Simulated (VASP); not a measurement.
# Al15SiN16 (a cell with a defect) in VASP: settings compared

Al15SiN16 (a cell with a defect) is run at these levels: LDA, PBE, r2SCAN; tasks: single point.

All numbers are computed with VASP 6.6.1; they aren't measurements. Logs are shortened: lines on timing, memory, paths and dates and some standing lists are left out, and cuts for length are marked.

### 1 The cell of the first run

The cell holds a defect, 32 atoms: a = 6.260 Å, b = 6.260 Å, c = 10.035 Å, α = 90.00°, β = 90.00°, γ = 120.00°.

### 2 Single point, LDA

INCAR

```
PREC = Accurate
ENCUT = 520
EDIFF = 1E-6
ISMEAR = -1
SIGMA = 0.01
LREAL = Auto
LASPH = True
NELM = 120
ALGO = Normal
ISIF = 2
LWAVE = False
LCHARG = True
GGA = CA
LELF = True
LVHAR = True
NELECT = 128.0
NBANDS = 86
GGA_COMPAT = False
```

KPOINTS

```
Automatic mesh
0
Gamma
  1 1 1
  0.25 0.25 0.25
```

POSCAR

```
Al15SiN16
1.0
    6.2595139128      0.0000000578      0.0000000000
   -3.1297570064      5.4208980350      0.0000000000
    0.0000000000      0.0000000000     10.0348065929
Al Si N
15 1 16
Direct
    0.3326724275      0.1672470299      0.2476081869
    0.3351356297      0.1649412329      0.7498620278
    0.1667353357      0.3332585904      0.9995901706
    0.3326286389      0.6638208263      0.2475814817
    0.1608473993      0.8301198726      0.5018470329
    0.3354842773      0.6690556351      0.7497025702
    0.1670545335      0.8332913390      0.9998698295
    0.8360852218      0.1672128561      0.2475181731
    0.6698634806      0.3391531036      0.5018030947
    0.8311765666      0.1647160869      0.7497441478
    0.6666160667      0.3328488555      0.9998918282
    0.8337081901      0.6661675074      0.2486733229
    0.6695077980      0.8305007971      0.5018794212
    0.8339421506      0.6660280953      0.7522685377
    0.6666832554      0.8332630273      0.9998490528
    0.1669833701      0.3329744640      0.5010312046
    0.3245375798      0.1752663462      0.4429016150
    0.1681405635      0.3316711640      0.1892739967
    0.3316473888      0.1682019630      0.9387686418
    0.1682382111      0.3317164550      0.6792967434
    0.3233666501      0.6508328810      0.4429882361
    0.1696416359      0.8324060356      0.1917918967
    0.3317429540      0.6664735877      0.9385703503
    0.1677947481      0.8314461683      0.6894278953
    0.8492015033      0.1767925385      0.4429869479
    0.6674853748      0.3302463178      0.1918127027
    0.8333999523      0.1681364087      0.9386121389
    0.6683591241      0.3320956865      0.6894157349
    0.8321387326      0.6678404318      0.4391573225
    0.6675096379      0.8322758289      0.1915771463
    0.8323139657      0.6675647001      0.9412783591
    0.6687365128      0.8314411476      0.6892367945
```

Potentials or basis: VASP PAW LDA potentials, release 64 (Al, Si, N).

Launch:

```bash
> cat potpaw_LDA.64/Al/POTCAR potpaw_LDA.64/Si/POTCAR potpaw_LDA.64/N/POTCAR > POTCAR
> mpirun -np 1 vasp_std > vasp.out
```

OUTCAR:

```text
PREC = Accurate
   ENCUT = 520
   EDIFF = 1E-6
   ISMEAR = -1
   LREAL = Auto
   LASPH = True
   NELM = 120
   ISIF = 2
   GGA = CA
   NELECT = 128.0

 ion  position               nearest neighbor table
   1  0.333  0.167  0.248-  18 1.88  26 1.90  22 1.90  17 1.96   3 3.07  11 3.08   7 3.08   8 3.11
                             4 3.11  16 3.11  12 3.13  12 3.13   9 3.14   5 3.14   4 3.15   8 3.15
   2  0.335  0.165  0.750-  19 1.90  28 1.91  24 1.91  20 1.94   5 3.08   9 3.08  11 3.09   7 3.09
                            16 3.09   3 3.10   6 3.11  10 3.11  14 3.13  14 3.13  10 3.15   6 3.15
   3  0.167  0.333  1.000-  19 1.89  18 1.90  23 1.91  27 1.91   8 3.07   4 3.07   1 3.07  10 3.10
                             6 3.10   2 3.10   7 3.13  11 3.13  15 3.13  15 3.13  11 3.13   7 3.13
   4  0.333  0.664  0.248-  22 1.88  18 1.89  30 1.90  21 1.96   3 3.07  15 3.08   7 3.08   8 3.11
                             1 3.11  16 3.11  12 3.13  12 3.13  13 3.14   5 3.14   1 3.15   8 3.15
   5  0.161  0.830  0.502-  24 1.88  29 1.89  21 1.95  17 1.96   9 3.07  14 3.07  13 3.08   2 3.08
                             6 3.08  12 3.10  16 3.13  16 3.13   1 3.14   4 3.14  13 3.18   9 3.19
   6  0.335  0.669  0.750-  24 1.89  23 1.90  32 1.91  20 1.96  13 3.08   5 3.08  15 3.09  16 3.09
                             7 3.09   3 3.10  10 3.10   2 3.11  14 3.13  14 3.13   2 3.15  10 3.16
   7  0.167  0.833  1.000-  23 1.90  31 1.91  19 1.92  22 1.93  14 3.07   1 3.08   4 3.08  12 3.08
                             2 3.09   6 3.09  11 3.13  15 3.13   3 3.13   3 3.13  15 3.13  11 3.13
   8  0.836  0.167  0.248-  26 1.88  18 1.89  30 1.90  25 1.96   3 3.07  15 3.07  11 3.08   1 3.11
                             4 3.11  16 3.11  12 3.13  12 3.13  13 3.14   9 3.14   4 3.15   1 3.15
   9  0.670  0.339  0.502-  28 1.88  29 1.89  25 1.94  17 1.96   5 3.07  14 3.08  13 3.08   2 3.08
[... 17 lines left out ...]
  19  0.332  0.168  0.939-   3 1.89   2 1.90   7 1.92  11 1.92
  20  0.168  0.332  0.679-  16 1.79   2 1.94  10 1.96   6 1.96
  21  0.323  0.651  0.443-  16 1.82   5 1.95   4 1.96  13 1.97
  22  0.170  0.832  0.192-   4 1.88   1 1.90  12 1.91   7 1.93
[... 8 lines left out ...]
  31  0.832  0.668  0.941-  15 1.89  14 1.90  11 1.91   7 1.91
  32  0.669  0.831  0.689-  13 1.88  14 1.90   6 1.91  10 1.91

  LATTYP: Found a hexagonal cell.
 ALAT       =     6.2595139128
 C/A-ratio  =     1.6031287306

  Lattice vectors:

 A1 = (   6.2595139128,   0.0000000578,   0.0000000000)
 A2 = (  -3.1297570064,   5.4208980350,   0.0000000000)
 A3 = (   0.0000000000,   0.0000000000,  10.0348065929)

Analysis of symmetry for initial positions (statically):
=====================================================================
 Subroutine PRICEL returns:
 Original cell was already a primitive cell.

 Routine SETGRP: Setting up the symmetry group for a
 hexagonal supercell.

 Subroutine GETGRP returns: Found  1 space group operations
 (whereof  1 operations were pure point group operations)
 out of a pool of 24 trial point group operations.

The static configuration has the point symmetry C_1 .

Analysis of symmetry for dynamics (positions and initial velocities):
=====================================================================
 Subroutine PRICEL returns:
 Original cell was already a primitive cell.

 Routine SETGRP: Setting up the symmetry group for a
 hexagonal supercell.

 Subroutine GETGRP returns: Found  1 space group operations
 (whereof  1 operations were pure point group operations)
 out of a pool of 24 trial point group operations.

The dynamic configuration has the point symmetry C_1 .

 Subroutine INISYM returns: Found  1 space group operations
 (whereof  1 operations are pure point group operations),
 and found     1 'primitive' translations

----------------------------------------------------------------------------------------

                                     Primitive cell

  volume of cell :     340.5029

  direct lattice vectors                    reciprocal lattice vectors
     6.259513913  0.000000058  0.000000000     0.159756813  0.092235641  0.000000000
    -3.129757006  5.420898035  0.000000000    -0.000000002  0.184471279  0.000000000
     0.000000000  0.000000000 10.034806593     0.000000000  0.000000000  0.099653141

  length of vectors
     6.259513913  6.259513913 10.034806593     0.184471279  0.184471279  0.099653141

  position of ions in fractional coordinates (direct lattice)
     0.332672428  0.167247030  0.247608187
     0.335135630  0.164941233  0.749862028
     0.166735336  0.333258590  0.999590171
     0.332628639  0.663820826  0.247581482
     0.160847399  0.830119873  0.501847033
     0.335484277  0.669055635  0.749702570
[... 24 lines left out ...]
     0.832313966  0.667564700  0.941278359
     0.668736513  0.831441148  0.689236794

  ion indices of the primitive-cell ions
   primitive index   ion index
                 1           1
                 2           2
                 3           3
                 4           4
                 5           5
                 6           6
[... 24 lines left out ...]
                31          31
                32          32

----------------------------------------------------------------------------------------

 KPOINTS: Automatic mesh

Automatic generation of k-mesh.
 Grid dimensions read from file:
 generate k-points for:    1    1    1

 Generating k-lattice:

  Cartesian coordinates                     Fractional coordinates (reciprocal lattice)
     0.159756813  0.092235641  0.000000000     1.000000000 -0.000000000  0.000000000
    -0.000000002  0.184471279  0.000000000     0.000000000  1.000000000  0.000000000
     0.000000000  0.000000000  0.099653141     0.000000000  0.000000000  1.000000000

  Length of vectors
     0.184471279  0.184471279  0.099653141

  Shift w.r.t. Gamma in fractional coordinates (k-lattice)
     0.250000000  0.250000000  0.250000000

 Subroutine IBZKPT returns following result:
 ===========================================

 Found      6 irreducible k-points:

 Following reciprocal coordinates:
            Coordinates               Weight
  0.250000  0.250000  0.250000      2.000000
 -0.250000  0.500000  0.250000      2.000000
  0.500000  0.250000  0.250000      2.000000
 -0.250000 -0.250000  0.250000      2.000000
  0.250000  0.500000  0.250000      2.000000
  0.500000 -0.250000  0.250000      2.000000
   k-points           NKPTS =      6   k-points in BZ     NKDIM =      6   number of bands    NBANDS=     86
   number of dos      NEDOS =    301   number of ions     NIONS =     32
   total plane-waves  NPLWV = 184320
   dimension x,y,z NGX =    48 NGY =   48 NGZ =   80
   dimension x,y,z NGXF=    96 NGYF=   96 NGZF=  160
   ions per type =              15   1  16
   NGX,Y,Z   is equivalent  to a cutoff of  12.75, 12.75, 13.25 a.u.
   NGXF,Y,Z  is equivalent  to a cutoff of  25.50, 25.50, 26.51 a.u.
 SYSTEM =  unknown system
   PREC   = accura    normal or accurate (medium, high low for compatibility)
   ISTART =      0    job   : 0-new  1-cont  2-samecut
   ICHARG =      2    charge: 1-file 2-atom 10-const
   ISPIN  =      1    spin polarized calculation?
   LNONCOLLINEAR =      F non collinear calculations
   LSORBIT =      F    spin-orbit coupling
   LASPH  =      T    aspherical Exc in radial PAW
   ENCUT  =  520.0 eV  38.22 Ry    6.18 a.u.  11.64 11.64 18.66*2*pi/ulx,y,z
   NELM   =    120;   NELMIN=  2; NELMDL= -5     # of ELM steps
   EDIFF  = 0.1E-05   stopping-criterion for ELM
   LREAL  =      T    real-space projection
   EDIFFG = 0.1E-04   stopping-criterion for IOM
   NSW    =      0    number of steps for IOM
   IBRION =     -1    ionic relax: 0-MD 1-quasi-New 2-CG
   NFREE  =      0    steps in history (QN), initial steepest desc. (CG)
   ISIF   =      2    stress and relaxation
   ISYM   =      2    0-nonsym 1-usesym 2-fastsym
   POTIM  = 0.5000    time-step for ionic-motion
   TEBEG  =    0.0;   TEEND  =   0.0 temperature during run
   PSTRESS=    0.0 pullay stress
   NELECT =     128.0000    total number of electrons
   NUPDOWN=      -1.0000    fix difference up-down
   EMIN   =  10.00;   EMAX   =-10.00  energy-range for DOS
   EFERMI =   0.00;   METHOD = LEGACY
   ISMEAR =    -1;   SIGMA  =   0.01  broadening in eV -4-tet -1-fermi 0-gaus
   EFERMI_NEDOS =   21; number of points for ismear=-14 and -15
   IALGO  =     38    algorithm
   IMIX   =      4    mixing-type and parameters
     AMIX     =   0.40;   BMIX     =  1.00
     AMIX_MAG =   1.60;   BMIX_MAG =  1.00
  volume/ion in A,a.u.               =      10.64        71.81
  Fermi-wavevector in a.u.,A,eV,Ry     =   1.181511  2.232733 18.993310  1.395969
  Thomas-Fermi vector in A             =   2.317783
   LORBIT       =      0    0 simple, 1 ext, 2 COOP (PROOUT), +10 PAW based schemes
   GGA     = CA    functional components
   LHFCALC =     F    Hartree Fock is set to
   AEXX    =    0.0000 exact exchange contribution
   IVDW    =     0    specifies the selected vdW correction
   LEPSILON=     F    determine dielectric tensor
   LRPA    =     F    only Hartree local field effects (RPA)
 non-spin polarized calculation
  energy-cutoff  :      520.00
  volume of cell :      340.50
 maximum number of plane-waves:      9148
 NGX is ok and might be reduce to    48
   NGX = 23   NGY = 23   NGZ = 37

 number of electron     128.0000006 magnetization

 Free energy of the ion-electron system (eV)
  ---------------------------------------------------
  ext. energy  EPLUGINS =         0.00000000
  ---------------------------------------------------
  free energy    TOTEN  =      -274.52550493 eV

  energy without entropy =     -274.52550493  energy(sigma->0) =     -274.52550493

 E-fermi :   5.5636     XC(G=0): -11.1533

 val. band max:        5.3183609318   @ k =  -0.2500  -0.2500   0.2500
 cond. band min:      10.8547954821   @ k =   0.2500   0.5000   0.2500
 fundamental gap:      5.5364345503
 Fermi energy:         5.5636482151

 k-point     1 :       0.2500    0.2500    0.2500
  band No.  band energies     occupation
      1      -9.2583      2.00000
      2      -8.3528      2.00000
      3      -8.1599      2.00000
      4      -8.0489      2.00000
      5      -7.6922      2.00000
      6      -7.5613      2.00000
[... 463 lines left out ...]
     75      12.5431      0.00000
     76      12.6725      0.00000
 [bands above 76 left out]

------------------------ aborting loop because EDIFF is reached ----------------------------------------

  FORCE on cell =-STRESS in cart. coord.  units (eV):
  Direction    XX          YY          ZZ          XY          YZ          ZX
  --------------------------------------------------------------------------------------
  -------------------------------------------------------------------------------------
  Total      -33.8251484    -35.6378404    -24.2918870     -1.5422750      0.0088045     -0.0444798
  in kB     -159.1583534   -167.6876601   -114.3012495     -7.2569067      0.0414278     -0.2092919
  external PRESSURE =    -147.0490877 kB  Pullay stress =       0.0000000 kB

 VOLUME and BASIS-vectors are now :
 -----------------------------------------------------------------------------
  energy-cutoff  :      520.00
  volume of cell :      340.50
      direct lattice vectors                 reciprocal lattice vectors
     6.259513913  0.000000058  0.000000000     0.159756813  0.092235641  0.000000000
    -3.129757006  5.420898035  0.000000000    -0.000000002  0.184471279  0.000000000
     0.000000000  0.000000000 10.034806593     0.000000000  0.000000000  0.099653141

 POSITION                                       TOTAL-FORCE (eV/Angst)
 -----------------------------------------------------------------------------------
      1.55893      0.90663      2.48470         0.119456     -0.072791     -0.009425
      1.58156      0.89413      7.52472         0.095856     -0.067456      0.007301
      0.00066      1.80656     10.03069        -0.111204      0.059737      0.002990
      0.00450      3.59851      2.48443         0.114396     -0.072611      0.003572
     -1.59125      4.50000      5.03594        -0.114013      0.012340      0.028567
      0.00599      3.62688      7.52312         0.096136     -0.055229      0.024643
[... 24 lines left out ...]
      3.12057      3.61880      9.44555         0.173466     -0.099549     -0.018712
      1.58376      4.50716      6.91636        -0.168555      0.094033      0.013622
 -----------------------------------------------------------------------------------
    total drift:                                0.002746     -0.002185      0.004338

  FREE ENERGIE OF THE ION-ELECTRON SYSTEM (eV)
  ---------------------------------------------------
  free  energy   TOTEN  =      -274.5255049276 eV

  energy  without entropy=     -274.5255049276  energy(sigma->0) =     -274.52550493
```

It took 4.1 min on 1 thread of AMD EPYC 9R45 (Zen 5), shared host; peak memory 0.36 GiB.

Results:

```
Free energy   : -274.5255 eV
Largest force : 0.248 eV/Å
```

Forces in eV/Å, atoms in the order of the input:
```
Al   0.119 -0.073 -0.009
Al   0.096 -0.067  0.007
Al  -0.111  0.060  0.003
Al   0.114 -0.073  0.004
Al  -0.114  0.012  0.029
Al   0.096 -0.055  0.025
Al  -0.115  0.054  0.016
Al   0.114 -0.062  0.013
Al  -0.073  0.089  0.034
Al   0.081 -0.064  0.020
Al  -0.108  0.071  0.015
Al   0.123 -0.069  0.009
Al  -0.097  0.062  0.005
Al   0.099 -0.059  0.003
Al  -0.111  0.059  0.007
Si  -0.129  0.076  0.024
N    0.067 -0.030 -0.005
N   -0.166  0.103  0.001
N    0.170 -0.093 -0.035
N   -0.130  0.083 -0.078
N    0.208 -0.117  0.012
N   -0.185  0.099 -0.025
N    0.169 -0.092  0.002
N   -0.169  0.108 -0.033
N    0.207 -0.136  0.006
N   -0.178  0.110 -0.028
N    0.169 -0.092  0.000
N   -0.160  0.103 -0.033
N    0.184 -0.105  0.011
N   -0.178  0.107  0.007
N    0.173 -0.100 -0.019
N   -0.169  0.094  0.014
```

Levels at points of the mesh, in eV from the Fermi level:
```
           k point  band 60  band 61  band 62  band 63  band 64  band 65  band 66  band 67  band 68  band 69
(0.25, 0.25, 0.25)    -0.63    -0.60    -0.56    -0.42    -0.25     5.34     5.65     5.99     6.10     6.25
```

Caveat: the k points lie up to 1.16 Å⁻¹ apart; the cell carries a net charge on a neutralising background, which shifts energy and pressure; the cell is charged against a uniform background, so pressure and absolute levels hang on convention.

(Continued in part 2 of 3.)
